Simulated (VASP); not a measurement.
GaSn3, 4 atoms in the cell. It takes space group I4/mmm (No. 139, tetragonal). The conventional cell has a = 4.545 Å, b = 4.545 Å, c = 9.821 Å, α = 90.00°, β = 90.00°, γ = 90.00°. Around Sn (site symmetry 4/mmm) lie 4 Ga at 3.21 Å and 8 Sn at 3.35 Å. Around Sn (site symmetry -4m2) lie 8 Sn at 3.21 to 3.35 Å and 4 Ga at 3.35 Å. Around Ga (site symmetry 4/mmm) lie 12 Sn at 3.21 to 3.35 Å. The cell comes from a database or a generator and needn't be the stable form of this composition.

```yaml
Program: VASP 6.6.1
Task: relaxation of cell and atoms
Functional: PBE
Potentials_or_basis: VASP PAW PBE potentials, release 64 (Sn_d, Ga_d)
Cutoff: 600 eV
k_mesh: 6 × 6 × 6
Occupations: fermi-dirac, width 0.05 eV
Spin: no spin polarisation
Target_pressure: 20 GPa
Further_INCAR_settings: ALGO = Fast; EDIFF = 1e-07; IBRION = 2; EDIFFG = -0.01; NSW = 60; ISIF = 3
Target_pressure: 20 GPa
```

Potentials or basis: VASP PAW PBE potentials, release 64 (Sn_d, Ga_d).

Command:

```sh
$ cat potpaw_PBE.64/Sn_d/POTCAR potpaw_PBE.64/Ga_d/POTCAR > POTCAR
$ mpirun -np 1 vasp_std > vasp.out
```

Hardware: 1 thread of Intel(R) Xeon(R) 6975P-C (Granite Rapids) (shared host).

Problem. How long does it take, and how much memory?

Solution. Wall time 32 min on 1 thread of Intel(R) Xeon(R) 6975P-C (Granite Rapids), with other jobs on the host, peak memory 0.44 GiB. Counts: scf iterations 276, k points 30, ion steps 14.
